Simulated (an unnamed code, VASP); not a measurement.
# Two plane-wave programs on Mg3Ti

```xyz
4
Lattice="3.0674 0.0000 0.0000 0.0000 5.0496 0.0000 0.0000 0.0000 5.4746" Properties=species:S:1:pos:R:3 pbc="T T T"
Ti    1.5337    0.0000    0.9159
Mg    1.5337    2.5248    4.6313
Mg    0.0000    2.5248    1.7683
Mg    0.0000    0.0000    3.6338
```

The cell comes from a database or a generator and needn't be the stable form of this composition.

Alike in both runs: task single point; functional RPBE; k mesh 9 × 5 × 5; occupations gaussian, width 0.02 eV; no spin polarisation.

```csv
,VASP,unnamed code
version,VASP 6.6.1,unnamed code
potentials or method,"VASP PAW PBE potentials, release 64 (Ti_sv, Mg)",unnamed-code PAW
plane-wave cutoff (eV),520,420
valence electrons in the cell,18,42
```

|  | VASP | unnamed code | unnamed code less VASP |
| --- | --- | --- | --- |
| gap on the k mesh at the Fermi level (eV) | none | none | - |
| pressure (GPa) | 1.1 | 1.2 | +0.14 |
| largest component of the traceless stress (GPa) | 0.97 | 0.97 | -0.002 |
| rms of the force components (eV/Å) | 0.023 | 0.023 | 0.0000 |

Atom by atom the forces differ by 0.001 eV/Å (rms over components). A gap of «none» marks a metal or a gap that the smearing closes. The two sets of potentials don't hold the same shells in valence.

Caveats: the PAW data sets were made with another functional, which shifts forces and pressure a little (VASP); the PAW data sets come from PBE, with cores solved anew for the run's functional, which leaves a small shift of forces and pressure (unnamed code).

Time and hardware:

- unnamed code: 4.4 s of wall time on 2 threads of an Arm Neoverse V2, started by `dft run input.yaml --threads 2 --pin off --max-ram 5632MiB --backend cpu --events-out ev --progress --plain --runs-dir out`.

Each time is that of a single run on a shared host, so it is rough. A run may also have computed things that aren't shown. The unnamed code was a development build.
